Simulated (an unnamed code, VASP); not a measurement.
# CaSe in two plane-wave programs, part 2 of 2

Wanted: the spread between two codes on one cell, functional and k mesh. The cell is taken from a series of runs on this material, whose earlier steps may have relaxed, scaled, displaced or heated it; both programs get it as it stands.

VASP 6.6.1 and the unnamed code.

So far: The structure; the unnamed code: relaxation of cell and atoms, r2SCAN.

### 3. VASP: relaxation of cell and atoms, r2SCAN

Level of this step: r2SCAN; plane waves and PAW (Ca_sv, Se) (VASP).

The same cell, functional and mesh now go to VASP, with its own data sets.

Lines of VASP's logs that name or quote its potential files are left out.

The input, INCAR:

```
SYSTEM = CaSe
PREC = Accurate
ENCUT = 550
EDIFF = 1E-07
NELM = 120
ISMEAR = 0
SIGMA = 0.01
LREAL = .FALSE.
ALGO = Normal
METAGGA = R2SCAN
LASPH = .TRUE.
NBANDS = 14
LORBIT = 11
LWAVE = .FALSE.
LCHARG = .FALSE.
ISIF = 3
IBRION = 2
NSW = 80
EDIFFG = -0.005
GGA_COMPAT = .FALSE.
NELMIN = 4
EFERMI = MIDGAP
LMIXTAU = .TRUE.
```

The input, POSCAR:

```
CaSe
1.0
    0.0000000000      2.9673910000      2.9673910000
    2.9673910000      0.0000000000      2.9673910000
    2.9673910000      2.9673910000      0.0000000000
Ca Se
1 1
Direct
    0.0000000000      0.0000000000      0.0000000000
    0.5000000000      0.5000000000      0.5000000000
```

The input, KPOINTS:

```
Automatic mesh
0
Gamma
8 8 8
0 0 0
```

PAW data sets: Ca_sv and Se (PBE family, release 64).

Command:

```
$ mpirun -np 1 vasp_std
```

Numbers of over 12 decimals in the logs are rounded to 6 here.

Output:

```text
[banner, memory and clock lines left out]
running    1 mpi-ranks, on    1 nodes
 distrk:  each k-point on    1 cores,    1 groups
 distr:  one band on    1 cores,    1 groups

 POSCAR found type information on POSCAR CaSe
 POSCAR found :  2 types and       2 ions
|                                                                             |
|               ----> ADVICE to this user running VASP <----                  |
|                                                                             |
|     You enforced a specific xc type in the INCAR file but a different       |
|     [... a line on the potential file left out ...]
|     I HOPE YOU KNOW WHAT YOU ARE DOING!                                     |
|                                                                             |

 LDA part: xc-table for (None), standard interpolation
 POSCAR, INCAR and KPOINTS ok, starting setup
 FFT: planning ... GRIDC
 FFT: planning ... GRID_SOFT
 FFT: planning ... GRID
 WAVECAR not read
 entering main loop
       N       E                     dE             d eps       ncg     rms          rms(c)
DAV:   1     0.954254488721E+02    0.95425E+02   -0.78729E+03   812   0.112E+03
DAV:   2    -0.236648794943E+02   -0.11909E+03   -0.11351E+03   974   0.270E+02
DAV:   3    -0.286610464284E+02   -0.49962E+01   -0.49413E+01  1118   0.526E+01
DAV:   4    -0.289337625144E+02   -0.27272E+00   -0.27236E+00  1140   0.102E+01
DAV:   5    -0.289365608360E+02   -0.27983E-02   -0.27982E-02  1096   0.104E+00    0.403E+00
DAV:   6    -0.256754684420E+02    0.32611E+01   -0.22521E+00  1058   0.131E+01    0.308E+00
DAV:   7    -0.263407146132E+02   -0.66525E+00   -0.88091E-01   992   0.959E+00    0.826E-01
DAV:   8    -0.260736924196E+02    0.26702E+00   -0.44356E-01   938   0.686E+00    0.465E-01
DAV:   9    -0.258869971202E+02    0.18670E+00   -0.34302E-01   860   0.568E+00    0.334E-01
DAV:  10    -0.259723208296E+02   -0.85324E-01   -0.70631E-02   812   0.239E+00    0.111E-01
DAV:  11    -0.259790203880E+02   -0.66996E-02   -0.89449E-03   956   0.909E-01    0.107E-01
DAV:  12    -0.259747354728E+02    0.42849E-02   -0.45504E-03   836   0.678E-01    0.688E-02
DAV:  13    -0.259786673149E+02   -0.39318E-02   -0.23381E-03   836   0.472E-01    0.286E-02
DAV:  14    -0.259795022499E+02   -0.83494E-03   -0.37328E-04   890   0.213E-01    0.122E-02
DAV:  15    -0.259795059208E+02   -0.36709E-05   -0.13003E-05  1262   0.277E-02    0.135E-02
DAV:  16    -0.259795058117E+02    0.10911E-06   -0.12334E-07   808   0.354E-03    0.152E-02
DAV:  17    -0.259795651166E+02   -0.59305E-04   -0.33015E-05   818   0.660E-02    0.954E-03
DAV:  18    -0.259795642096E+02    0.90699E-06   -0.17065E-06  1126   0.140E-02    0.820E-03
DAV:  19    -0.259795631801E+02    0.10295E-05   -0.57068E-07  1184   0.701E-03    0.565E-03
DAV:  20    -0.259795647886E+02   -0.16085E-05   -0.28347E-07   824   0.620E-03    0.471E-03
DAV:  21    -0.259795641854E+02    0.60320E-06   -0.55977E-08   586   0.330E-03    0.407E-03
DAV:  22    -0.259795638328E+02    0.35265E-06   -0.51409E-08   412   0.262E-03    0.151E-03
DAV:  23    -0.259795633757E+02    0.45705E-06   -0.31927E-08   406   0.224E-03    0.444E-04
DAV:  24    -0.259795633059E+02    0.69776E-07   -0.73808E-09   406   0.997E-04
   1 F= -.25979563E+02 E0= -.25979563E+02  d E =-.259796E+02
 curvature:   0.00 expect dE= 0.000E+00 dE for cont linesearch  0.000E+00
 trial: gam= 0.00000 g(F)=  0.117E-62 g(S)=  0.448E-03 ort = 0.000E+00 (trialstep = 0.100E+01)
 search vector abs. value=  0.448E-03
 bond charge predicted
       N       E                     dE             d eps       ncg     rms          rms(c)
DAV:   1    -0.259822350661E+02   -0.26717E-02   -0.75664E-02   908   0.267E+00    0.291E-01
DAV:   2    -0.259802420460E+02    0.19930E-02   -0.52594E-03   990   0.667E-01    0.157E-01
DAV:   3    -0.259797047456E+02    0.53730E-03   -0.29074E-03  1388   0.436E-01    0.598E-02
DAV:   4    -0.259797229100E+02   -0.18164E-04   -0.75671E-05  1040   0.874E-02    0.357E-02
DAV:   5    -0.259796930184E+02    0.29892E-04   -0.13465E-04   980   0.122E-01    0.757E-03
DAV:   6    -0.259797258575E+02   -0.32839E-04   -0.48589E-05   854   0.729E-02    0.535E-03
DAV:   7    -0.259797290429E+02   -0.31854E-05   -0.55580E-06   938   0.260E-02    0.153E-03
DAV:   8    -0.259797284714E+02    0.57151E-06   -0.23435E-06   902   0.156E-02    0.695E-04
DAV:   9    -0.259797288387E+02   -0.36727E-06   -0.14500E-07   850   0.455E-03    0.585E-04
DAV:  10    -0.259797286115E+02    0.22717E-06   -0.45300E-08   586   0.251E-03    0.345E-04
DAV:  11    -0.259797285771E+02    0.34402E-07   -0.69692E-09   406   0.828E-04
   2 F= -.25979729E+02 E0= -.25979729E+02  d E =-.165271E-03
 trial-energy change:   -0.000165  1 .order   -0.000170   -0.000448    0.000108
 step:   0.7978(harm=  0.8063)  dis= 0.00000  next Energy=   -25.979739 (dE=-0.176E-03)
 bond charge predicted
       N       E                     dE             d eps       ncg     rms          rms(c)
DAV:   1    -0.259798410835E+02   -0.11247E-03   -0.30898E-03   908   0.538E-01    0.590E-02
DAV:   2    -0.259797573458E+02    0.83738E-04   -0.21393E-04   984   0.135E-01    0.316E-02
DAV:   3    -0.259797318616E+02    0.25484E-04   -0.11722E-04  1388   0.876E-02    0.120E-02
DAV:   4    -0.259797353326E+02   -0.34710E-05   -0.30596E-06  1034   0.177E-02    0.722E-03
DAV:   5    -0.259797373398E+02   -0.20071E-05   -0.54174E-06  1012   0.242E-02    0.153E-03
DAV:   6    -0.259797397551E+02   -0.24154E-05   -0.19587E-06   842   0.145E-02    0.106E-03
DAV:   7    -0.259797397039E+02    0.51193E-07   -0.22508E-07   944   0.523E-03
   3 F= -.25979740E+02 E0= -.25979740E+02  d E =-.176398E-03
 curvature:  -0.40 expect dE=-0.828E-07 dE for cont linesearch -0.828E-07
 trial: gam=-0.02097 g(F)=  0.827E-64 g(S)=  0.206E-06 ort = 0.960E-05 (trialstep = 0.960E+00)
 search vector abs. value=  0.195E-09
 reached required accuracy - stopping structural energy minimisation
```

Hardware: 1 MPI rank of Intel Xeon 6975P-C (Granite Rapids), shared host.

Parts of OUTCAR (step 3):

```text
ion  position               nearest neighbor table
   1  0.000  0.000  0.000-   2 2.97   2 2.97   2 2.97   2 2.97   2 2.97   2 2.97
   2  0.500  0.500  0.500-   1 2.97   1 2.97   1 2.97   1 2.97   1 2.97   1 2.97

  LATTYP: Found a face centered cubic cell.
 ALAT       =     5.9347820000

 Subroutine GETGRP returns: Found 48 space group operations
 (whereof 48 operations were pure point group operations)

The static configuration has the point symmetry O_h .

 Found     29 irreducible k-points:

   k-points           NKPTS =     29   k-points in BZ     NKDIM =     29   number of bands    NBANDS=     14

   dimension x,y,z NGX =    32 NGY =   32 NGZ =   32
   dimension x,y,z NGXF=    64 NGYF=   64 NGZF=   64

   ENCUT  =  550.0 eV  40.42 Ry    6.36 a.u.   8.02  8.02  8.02*2*pi/ulx,y,z

   NELECT =      16.0000    total number of electrons

 k-points in reciprocal lattice and weights: Automatic mesh
   0.00000000  0.00000000  0.00000000       0.002
   0.12500000  0.00000000  0.00000000       0.016
   0.25000000  0.00000000  0.00000000       0.016
   0.37500000  0.00000000  0.00000000       0.016
   0.50000000  0.00000000  0.00000000       0.008
   0.12500000  0.12500000  0.00000000       0.012
   0.25000000  0.12500000  0.00000000       0.047
   0.37500000  0.12500000  0.00000000       0.047
   0.50000000  0.12500000  0.00000000       0.047
[...]
-0.37500000  0.50000000  0.12500000       0.023
  -0.25000000  0.50000000  0.25000000       0.012

 average (electrostatic) potential at core
       1 -50.2776       2 -58.5519

 E-fermi :   3.3482

 k-point     1 :       0.0000    0.0000    0.0000
  band No.  band energies     occupation
    ...
      4     -19.3662      2.00000
      5     -10.0588      2.00000
      6       2.0846      2.00000
      7       2.0846      2.00000
      8       2.0846      2.00000
      9       6.1384      0.00000
     10       6.3162      0.00000
     11       6.3162      0.00000
     12       6.3162      0.00000
     13       6.9013      0.00000
    ...

 k-point     2 :       0.1250    0.0000    0.0000
  band No.  band energies     occupation
    ...
      4     -19.3672      2.00000
      5      -9.9660      2.00000
      6       1.3688      2.00000
      7       1.8594      2.00000
      8       1.8594      2.00000
      9       6.2719      0.00000
     10       6.5318      0.00000
     11       6.5318      0.00000
     12       7.0258      0.00000
     13       7.3001      0.00000
    ...

 k-point     3 :       0.2500    0.0000    0.0000
  band No.  band energies     occupation
    ...
      4     -19.3696      2.00000
      5      -9.7307      2.00000
      6       0.1508      2.00000
      7       1.4154      2.00000
      8       1.4154      2.00000
      9       6.3767      0.00000
     10       7.0625      0.00000
     11       7.0625      0.00000
     12       8.2941      0.00000
     13       8.2941      0.00000
    ...

  Total        0.0016863      0.0016863      0.0016863     -0.0000000      0.0000000      0.0000000
  in kB        0.0514660      0.0514660      0.0514660     -0.0000000      0.0000000      0.0000000
  external PRESSURE =       0.0514660 kB  Pullay stress =       0.0000000 kB

  energy-cutoff  :      550.00
  volume of cell :       52.50
      direct lattice vectors                 reciprocal lattice vectors
     0.000000000  2.971883660  2.971883660    -0.168243463  0.168243463  0.168243463
     2.971883660  0.000000000  2.971883660     0.168243463 -0.168243463  0.168243463
     2.971883660  2.971883660 -0.000000000     0.168243463  0.168243463 -0.168243463

 POSITION                                       TOTAL-FORCE (eV/Angst)
 -----------------------------------------------------------------------------------
      0.00000      0.00000      0.00000         0.000000     -0.000000     -0.000000
      2.97188      2.97188      2.97188         0.000000      0.000000      0.000000
 -----------------------------------------------------------------------------------
    total drift:                                0.000000     -0.000000     -0.000000

  FREE ENERGIE OF THE ION-ELECTRON SYSTEM (eV)
  ---------------------------------------------------
  free  energy   TOTEN  =       -25.9797397039 eV

  energy  without entropy=      -25.9797397039  energy(sigma->0) =      -25.97973970

 reached required accuracy - stopping structural energy minimisation

 total charge
# of ion       s       p       d       tot
------------------------------------------
    1        2.027   5.855   0.214   8.095
    2        1.425   2.549   0.004   3.978
--------------------------------------------------
tot          3.452   8.404   0.218  12.074

[... 3 further parts left out ...]
```

CONTCAR:

```
CaSe
   1.00000000000000
     0.0000000000000000    2.9718836603283405    2.9718836603283405
     2.9718836603283405    0.0000000000000000    2.9718836603283405
     2.9718836603283405    2.9718836603283405   -0.0000000000000000
  Ca              Se
     1     1
Direct
     0.0000000000000000    0.0000000000000000    0.0000000000000000
     0.5000000000000000    0.5000000000000000    0.5000000000000000
```

The gap is read on the k-mesh alone, so it is an upper bound where the band edges lie off the mesh. The PAW data sets were made with PBE, which is usual practice but a small mismatch for other functionals. The run keeps the 48 symmetry operations of its start, so it cannot find a distortion of lower symmetry.

### 4. Comparison

Known differences besides the potentials themselves: VASP keeps PBE cores, the unnamed code makes them for the functional; fixed occupations in the unnamed code, narrow Gaussian smearing in VASP; the data sets hold 26 valence electrons in the unnamed code (on its default PAW (the set named soft_2) files) and 16 in VASP; the cutoff is 500 eV in the unnamed code and 550 eV in VASP; the unnamed code adds a Pulay correction to the stress that steers its cell, VASP none; in our runs with r2SCAN, forces from VASP's data set Ca_sv part from the unnamed code's all-electron ones, so neither program is the reference here. Total energies have different zeros and are not compared.

Both answers:

| quantity | unnamed code | VASP | difference |
| --- | --- | --- | --- |
| volume (Å³) | 52.26 | 52.50 | -0.45 % |
| edge a after relaxation, in the typed setting (Å) | 4.197 | 4.203 | -0.15 % |

### 5. Results

| Quantity | Value |
| --- | --- |
| difference in volume (relaxation of cell and atoms, r2SCAN) | -0.45 % |

What this shows: The difference in volume is -0.45 % (relaxation of cell and atoms, r2SCAN), within the 1.2 % picked in this series as the mark of a large difference, as far as the stopping tolerances let one tell. The data sets hold unlike numbers of valence electrons (26 in the unnamed code and 16 in VASP), so part of the differences may come from the potentials. 1 further pair of this series is not shown here. Such differences can come from data sets, numerical settings and the points named under the comparisons, not from the functional's error against experiment.

[Lines on the potential files, build, host, timing and source positions are cut from VASP's logs without a mark.]

[Logs are printed without paths, hosts, clocks, repeated set-up lines and the standing remarks that a program may print on its own settings, such as how far it seeks lower states.]

[Hosts, paths, dates, database ids (printed as entryN), source tags and the programs' standing remarks are cut or masked in the printed files.]

[VASP runs that did not converge can be left out without a line of their own.]
